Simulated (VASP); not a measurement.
# Li3Ga2 (R-3m) in VASP: further runs, part 2 of 2

VASP 6.6.1. Earlier steps stand in the parts before.

## 3. Single point, PBEsol (15.53 Å³/atom)

This run uses another cell than the first one, of 15.53 Å³/atom.

Contents of INCAR:

```
SYSTEM = Li3Ga2
PREC     = Accurate       ! precision mode
ENCUT    = 520            ! plane-wave cutoff, eV
EDIFF    = 1E-7           ! SCF threshold, eV
ISMEAR   = 0              ! smearing method
SIGMA    = 0.1            ! smearing width, eV
LREAL    = .False.        ! projectors in reciprocal space
LASPH    = .True.         ! aspherical terms in the spheres
NELM     = 80             ! most SCF steps
ALGO     = Fast           ! electronic algorithm
ISIF     = 2              ! what is computed and relaxed
LWAVE    = .False.        ! write WAVECAR
LCHARG   = .True.         ! write CHGCAR
GGA      = PS             ! functional
LELF     = .True.         ! ELF
LVHAR    = .True.       
NBANDS   = 26             ! bands
```

Contents of KPOINTS:

```
regular mesh
0
Gamma
  12 12 12
  0 0 0
```

Contents of POSCAR:

```
Li3Ga2
1.0
    2.1930392255      1.2661517872      4.6613306638
   -2.1930392255      1.2661517872      4.6613306638
    0.0000000000     -2.5323035744      4.6613306638
Li Ga
3 2
Direct
    0.4040762965      0.4040762965      0.4040762965
    0.5959237035      0.5959237035      0.5959237035
    0.0000000000      0.0000000000      0.0000000000
    0.8008874746      0.8008874746      0.8008874746
    0.1991125254      0.1991125254      0.1991125254
```

Potentials or basis: VASP PAW PBE potentials, release 64 (Li_sv, Ga_d).

On the command line:

```
$ cat potpaw_PBE.64/Li_sv/POTCAR potpaw_PBE.64/Ga_d/POTCAR > POTCAR
$ mpirun -np 1 vasp_std > vasp.out
```

OUTCAR:

```text
SYSTEM = Li3Ga2
   PREC = Accurate
   ENCUT = 520
   EDIFF = 1E-7
   ISMEAR = 0
   LREAL = .False.
   LASPH = .True.
   NELM = 80
   ISIF = 2
   GGA = PS

 ion  position               nearest neighbor table
   1  0.404  0.404  0.404-   4 2.68   4 2.68   4 2.68
   2  0.596  0.596  0.596-   5 2.68   5 2.68   5 2.68
   3  0.000  0.000  0.000-
   4  0.801  0.801  0.801-   1 2.68   1 2.68   1 2.68   5 2.69   5 2.69   5 2.69
   5  0.199  0.199  0.199-   2 2.68   2 2.68   2 2.68   4 2.69   4 2.69   4 2.69
[... 894 lines left out ...]

 [... further k-points ...]
[... 5 lines left out ...]
  --------------------------------------------------------------------------------------
  -------------------------------------------------------------------------------------
  Total       -1.0591718     -1.0591718     -1.0508804      0.0000000      0.0000000      0.0000000
  in kB      -21.8516208    -21.8516208    -21.6805614      0.0000000      0.0000000      0.0000000
  external PRESSURE =     -21.7946010 kB  Pullay stress =       0.0000000 kB

 VOLUME and BASIS-vectors are now :
 -----------------------------------------------------------------------------
  energy-cutoff  :      520.00
  volume of cell :       77.66
      direct lattice vectors                 reciprocal lattice vectors
     2.193039226  1.266151787  4.661330664     0.227994098  0.131632454  0.071510338
    -2.193039226  1.266151787  4.661330664    -0.227994098  0.131632454  0.071510338
     0.000000000 -2.532303574  4.661330664     0.000000000 -0.263264908  0.071510338

 POSITION                                       TOTAL-FORCE (eV/Angst)
 -----------------------------------------------------------------------------------
      0.00000      0.00000      5.65060        -0.000000      0.000000     -0.000653
      0.00000      0.00000      8.33339        -0.000000     -0.000000      0.000653
      0.00000      0.00000      0.00000         0.000000     -0.000000      0.000000
      0.00000      0.00000     11.19960        -0.000000      0.000000      0.005565
      0.00000      0.00000      2.78439        -0.000000     -0.000000     -0.005565
 -----------------------------------------------------------------------------------
    total drift:                                0.000000      0.000000     -0.000000

  FREE ENERGIE OF THE ION-ELECTRON SYSTEM (eV)
  ---------------------------------------------------
  free  energy   TOTEN  =       -14.2659812848 eV

  energy  without entropy=      -14.2615559950  energy(sigma->0) =      -14.26376864
```

stdout:

```text
POSCAR found type information on POSCAR LiGa
[... 48 lines left out ...]
 num prob  num prob  num prob  num prob  num prob  num prob  num prob  num prob  num prob  num prob  num prob  num prob  num prob  num prob  num prob  num prob  num prob  num prob WARNING in EDDRMM: call to ZHEGV failed, returncode =   8  4      8
 num prob  num prob  num prob  num prob  num prob  num prob  num prob  num prob  num prob  num prob  num prob  num prob  num prob  num prob  num prob  num prob  num prob  num prob  num prob  num prob  num prob  num prob  num prob  num prob  num prob  num prob  num prob  num prob  num prob  num prob  num prob  num prob  num prob  num prob  num prob  num prob  num prob  num prob  num prob RMM:  31    -0.142659812848E+02    0.72059E-08   -0.85505E-07 12190   0.384E-03
```

Run time: 11 min. Hardware: 1 thread of Intel Xeon 6975P-C (Granite Rapids), shared host; peak memory 0.47 GiB.

Results:

```
Free energy            : -14.2660 eV
Largest force          : 0.006 eV/Å
Band gap on the k mesh : zero (an odd number of electrons rules out a gap without spin polarisation)
```

Forces in eV/Å, atoms in the order of the input:
```
Li   0.000  0.000 -0.001
Li   0.000  0.000  0.001
Li   0.000  0.000  0.000
Ga   0.000  0.000  0.006
Ga   0.000  0.000 -0.006
```

Caveat: the cutoff is under 1.25 times the usual one of these potentials, so pressure, stress and relaxed cells hold a basis-set (Pulay) error; the PAW data sets were made with another functional, which shifts forces and pressure a little.

## 4. Single point, PBEsol (16.12 Å³/atom)

This run uses another cell than the first one, of 16.12 Å³/atom.

Contents of INCAR:

```
SYSTEM = Li3Ga2
  PREC = Accurate
  ENCUT = 520
  EDIFF = 1E-7
  ISMEAR = 0
  SIGMA = 0.1
  LREAL = .False.
  LASPH = .True.
  NELM = 80
  ALGO = Fast
  ISIF = 2
  LWAVE = .False.
  LCHARG = .False.
  GGA = PS
  NBANDS = 26
```

KPOINTS is that of step 3.

Contents of POSCAR:

```
Li3Ga2
1.0
    2.2165742319      1.2797397295      4.7350543773
   -2.2165742319      1.2797397295      4.7350543773
    0.0000000000     -2.5594794589      4.7350543773
Li Ga
3 2
Direct
    0.4043089750      0.4043089750      0.4043089750
    0.5956910250      0.5956910250      0.5956910250
    0.0000000000      0.0000000000      0.0000000000
    0.8014737240      0.8014737240      0.8014737240
    0.1985262760      0.1985262760      0.1985262760
```

On the command line:

```
$ cat potpaw_PBE.64/Li_sv/POTCAR potpaw_PBE.64/Ga_d/POTCAR > POTCAR
$ mpirun -np 1 vasp_std > vasp.out
```

Wall time 12 min (1 thread of Intel Xeon 6975P-C (Granite Rapids), shared host); peak memory 0.48 GiB.

Results (log left out):

```
Free energy            : -14.2184 eV
Band gap on the k mesh : zero (an odd number of electrons rules out a gap without spin polarisation)
```

Levels at points of the mesh, in eV from the Fermi level:
```
           k point  band 14  band 15  band 16  band 17  band 18  band 19  band 20  band 21
(0.00, 0.00, 0.00)    -8.80    -2.27    -0.81     0.59     0.59     0.96     2.37     2.37
(0.50, 0.00, 0.00)    -7.02    -5.78    -1.84    -1.02     0.91     0.92     1.46     1.78
(0.50, 0.50, 0.00)    -6.99    -5.34    -2.47    -1.83    -1.54     1.08     5.32     5.41
(0.50, 0.50, 0.50)    -8.50    -4.60     0.47     0.47     1.01     1.59     1.59     3.88
```

Caveat: the cutoff is under 1.25 times the usual one of these potentials, so pressure, stress and relaxed cells hold a basis-set (Pulay) error; the PAW data sets were made with another functional, which shifts forces and pressure a little.

## 5. Overview

```tsv
cell	gap on the mesh (eV)	largest force (eV/Å)
a = 5.247 Å, angles 49.0°, 5 atoms, atomic positions A	none	0.01
a = 5.305 Å, angles 48.8°, 5 atoms, atomic positions B	none	0.01
a = 5.383 Å, angles 48.6°, 5 atoms, atomic positions C	none	-
```

Alike in all rows: task single point; level PBEsol; potentials or basis VASP PAW PBE potentials, release 64 (Li_sv, Ga_d); no spin polarisation; k mesh 12 × 12 × 12; cutoff (eV) 520; smearing gaussian 0.1 eV.

Caveats: the cutoff is under 1.25 times the usual one of these potentials, so pressure, stress and relaxed cells hold a basis-set (Pulay) error; the PAW data sets were made with another functional, which shifts forces and pressure a little.

Absolute energies hang on the potentials; compare differences alone.
